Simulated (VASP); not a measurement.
# Au: convergence, surface energy

Au, slab, 7 atoms in the cell. R2SCAN; PAW potentials Au (PBE set). VASP 6.6.1.

Wanted: surface energy within 0.02 J/m²; top spacing change within 0.8 % of the bulk spacing; face levels within 0.05 eV.

Crystal: Au, Fm-3m; Vacuum (Å): 12; k-point spacing in the plane (1/Å): 0.25; Face: (1 1 1).

Face levels: vacuum level at each face, counted from the Fermi level.

The series start from free planes on each face: 2; EDIFFG: -0.02; SCF threshold EDIFF (eV): 1e-6; ionic algorithm: IBRION 2; LREAL: .FALSE.; Cutoff ENCUT (eV): 300; atomic planes: 4. Each series keeps the choices made before it, and each single choice may use up half of a tolerance. Times cover all steps of a run.

## EDIFFG

| EDIFFG | Surface energy (J/m²) | Top spacing change (% of the bulk spacing) | Face levels, largest deviation (eV) | Time (s) |
|---|---|---|---|---|
| -0.1 | 0.921 | 0.78 | 0.089 | 221 |
| -0.05 | 0.919 | 1.32 | 0.074 | 232 |
| -0.02 | 0.918 | 1.94 | 0.033 | 321 |
| -0.01 | 0.917 | 2.46 | 0.000 | 402 |
| -0.005 (reference) | 0.917 | 2.46 | 0.000 | 403 |

Chosen: -0.01, the loosest value from which every tighter one stays within half of the tolerance.

## SCF threshold EDIFF (eV)

| SCF threshold EDIFF (eV) | Surface energy (J/m²) | Top spacing change (% of the bulk spacing) | Face levels, largest deviation (eV) | Time (s) |
|---|---|---|---|---|
| 0.0001 | 0.917 | 2.33 | 0.003 | 214 |
| 1e-5 | 0.917 | 2.48 | 0.000 | 320 |
| 1e-6 | 0.917 | 2.46 | 0.001 | 402 |
| 1e-7 (reference) | 0.917 | 2.47 | 0.000 | 476 |

Chosen: 0.0001.

## Ionic algorithm

| Ionic algorithm | Surface energy (J/m²) | Top spacing change (% of the bulk spacing) | Face levels, largest deviation (eV) | Time (s) |
|---|---|---|---|---|
| IBRION 2 | 0.917 | 2.33 | 0.000 | 214 |
| IBRION 1 | 0.917 | 2.35 | 0.009 | 151 |
| IBRION 1, MAXMIX 40 | 0.917 | 2.21 | 0.001 | 234 |
| IBRION 2, POTIM 0.2 | 0.917 | 2.49 | 0.003 | 279 |
| IBRION 3 | 0.917 | 2.40 | 0.003 | 237 |

Chosen: IBRION 1; it saves 62.3 s of 214, so IBRION 2 would do nearly as well.

## LREAL

| LREAL | Surface energy (J/m²) | Top spacing change (% of the bulk spacing) | Face levels, largest deviation (eV) | Time (s) |
|---|---|---|---|---|
| .FALSE. | 0.917 | 2.35 | 0.000 | 151 |
| Auto | 0.918 | 2.55 | 0.001 | 198 |

Chosen: .FALSE.; no other choice that stays within half of the tolerance saves 30 % of the time.

## Cutoff ENCUT (eV)

| Cutoff ENCUT (eV) | Surface energy (J/m²) | Top spacing change (% of the bulk spacing) | Face levels, largest deviation (eV) | Time (s) |
|---|---|---|---|---|
| 230 | 0.913 | 2.70 | 0.027 | 210 |
| 260 | 0.917 | 2.55 | 0.040 | 214 |
| 300 | 0.917 | 2.35 | 0.041 | 151 |
| 340 (reference) | 0.915 | 2.83 | 0.000 | 328 |

Chosen: 340; the next looser run is off by more than half of the tolerance, so convergence isn't shown beyond this value.

## Atomic planes

| Atomic planes | Surface energy (J/m²) | Top spacing change (% of the bulk spacing) | Face levels, largest deviation (eV) | Time (s) |
|---|---|---|---|---|
| 3 | 0.856 | 0.71 | 0.074 | 246 |
| 4 | 0.915 | 2.83 | 0.304 | 328 |
| 6 | 0.885 | 2.82 | 0.323 | 676 |
| 7 (reference) | 0.853 | 0.38 | 0.000 | 969 |

Chosen: 7; the next looser run is off by more than half of the tolerance, so convergence isn't shown beyond this value.

The choices weren't compared together with a run at all the tightest settings, so their joint error isn't shown.

## The input

INCAR.step1:
```
SYSTEM = Au
  ALGO = Normal
  EDIFF = 1E-4
  ENCUT = 340
  ISMEAR = 1
  KPAR = 4
  LASPH = .True.
  LCHARG = .False.
  LMIXTAU = .True.
  LREAL = .False.
  LWAVE = .False.
  METAGGA = R2SCAN
  NELM = 120
  PREC = Accurate
  SIGMA = 0.1
```

INCAR.step3, as INCAR.step1 but for:
```
+ DIPOL = 0.5 0.5 0.5
+ EDIFFG = -0.01
+ IBRION = 1
+ IDIPOL = 3
+ ISIF = 2
+ LDIPOL = .True.
+ LVACPOTAV = .True.
+ LVHAR = .True.
+ NSW = 80
```

KPOINTS.step1:
```
Automatic mesh
0
Gamma
  10 10 23
  0 0 0
```

KPOINTS.step2:
```
Automatic mesh
0
Gamma
  10 10 1
  0 0 0
```

POSCAR.step1:
```
Au
1.0
    2.9133442388      0.0000000000      0.0000000000
   -1.4566721194      2.5230301209      0.0000000000
    1.4566721194      0.8410100403      2.3787356101
Au
1
Direct
    0.0000000000      0.0000000000      0.0000000000
```

POSCAR.step2:
```
Au
1.0
    2.9133442388      0.0000000000      0.0000000000
   -1.4566721194      2.5230301209      0.0000000000
    0.0000000000      0.0000000000     26.2724136622
Au
7
Direct
    0.3333333333      0.1666666667      0.2283764285
    0.0000000000      0.5000000000      0.3189176191
    0.6666666667      0.8333333333      0.4094588095
    0.3333333333      0.1666666667      0.5000000000
    0.0000000000      0.5000000000      0.5905411905
    0.6666666667      0.8333333333      0.6810823809
    0.3333333333      0.1666666667      0.7716235715
```

POSCAR.step3:
```
Au
1.0
    2.9133442388      0.0000000000      0.0000000000
   -1.4566721194      2.5230301209      0.0000000000
    0.0000000000      0.0000000000     26.2724136622
Au
7
Selective dynamics
Direct
    0.3333333333      0.1666666667      0.2283764285  T T T
    0.0000000000      0.5000000000      0.3189176191  T T T
    0.6666666667      0.8333333333      0.4094588095  F F F
    0.3333333333      0.1666666667      0.5000000000  F F F
    0.0000000000      0.5000000000      0.5905411905  F F F
    0.6666666667      0.8333333333      0.6810823809  T T T
    0.3333333333      0.1666666667      0.7716235715  T T T
```

Commands (each step's output is kept before the next begins):
```
cat potpaw_PBE.64/Au/POTCAR > POTCAR
cp INCAR.step1 INCAR
cp KPOINTS.step1 KPOINTS
cp POSCAR.step1 POSCAR
mpirun -np 4 vasp_std > vasp.out
rm WAVECAR CHG
cp KPOINTS.step2 KPOINTS
cp POSCAR.step2 POSCAR
mpirun -np 4 vasp_std > vasp.out
rm WAVECAR CHG
cp INCAR.step3 INCAR
cp POSCAR.step3 POSCAR
mpirun -np 4 vasp_std > vasp.out
```

The chosen input took VASP 6.6.1 969 s on 4 cores (Intel Xeon Platinum 8259CL @ 2.50GHz (Skylake/Cascade Lake)), a shared host.

## An input that fails: too few ionic steps

It gives no converged result.

Changes against the starting input:
```
(step 3)
- NSW = 80
+ NSW = 2
```
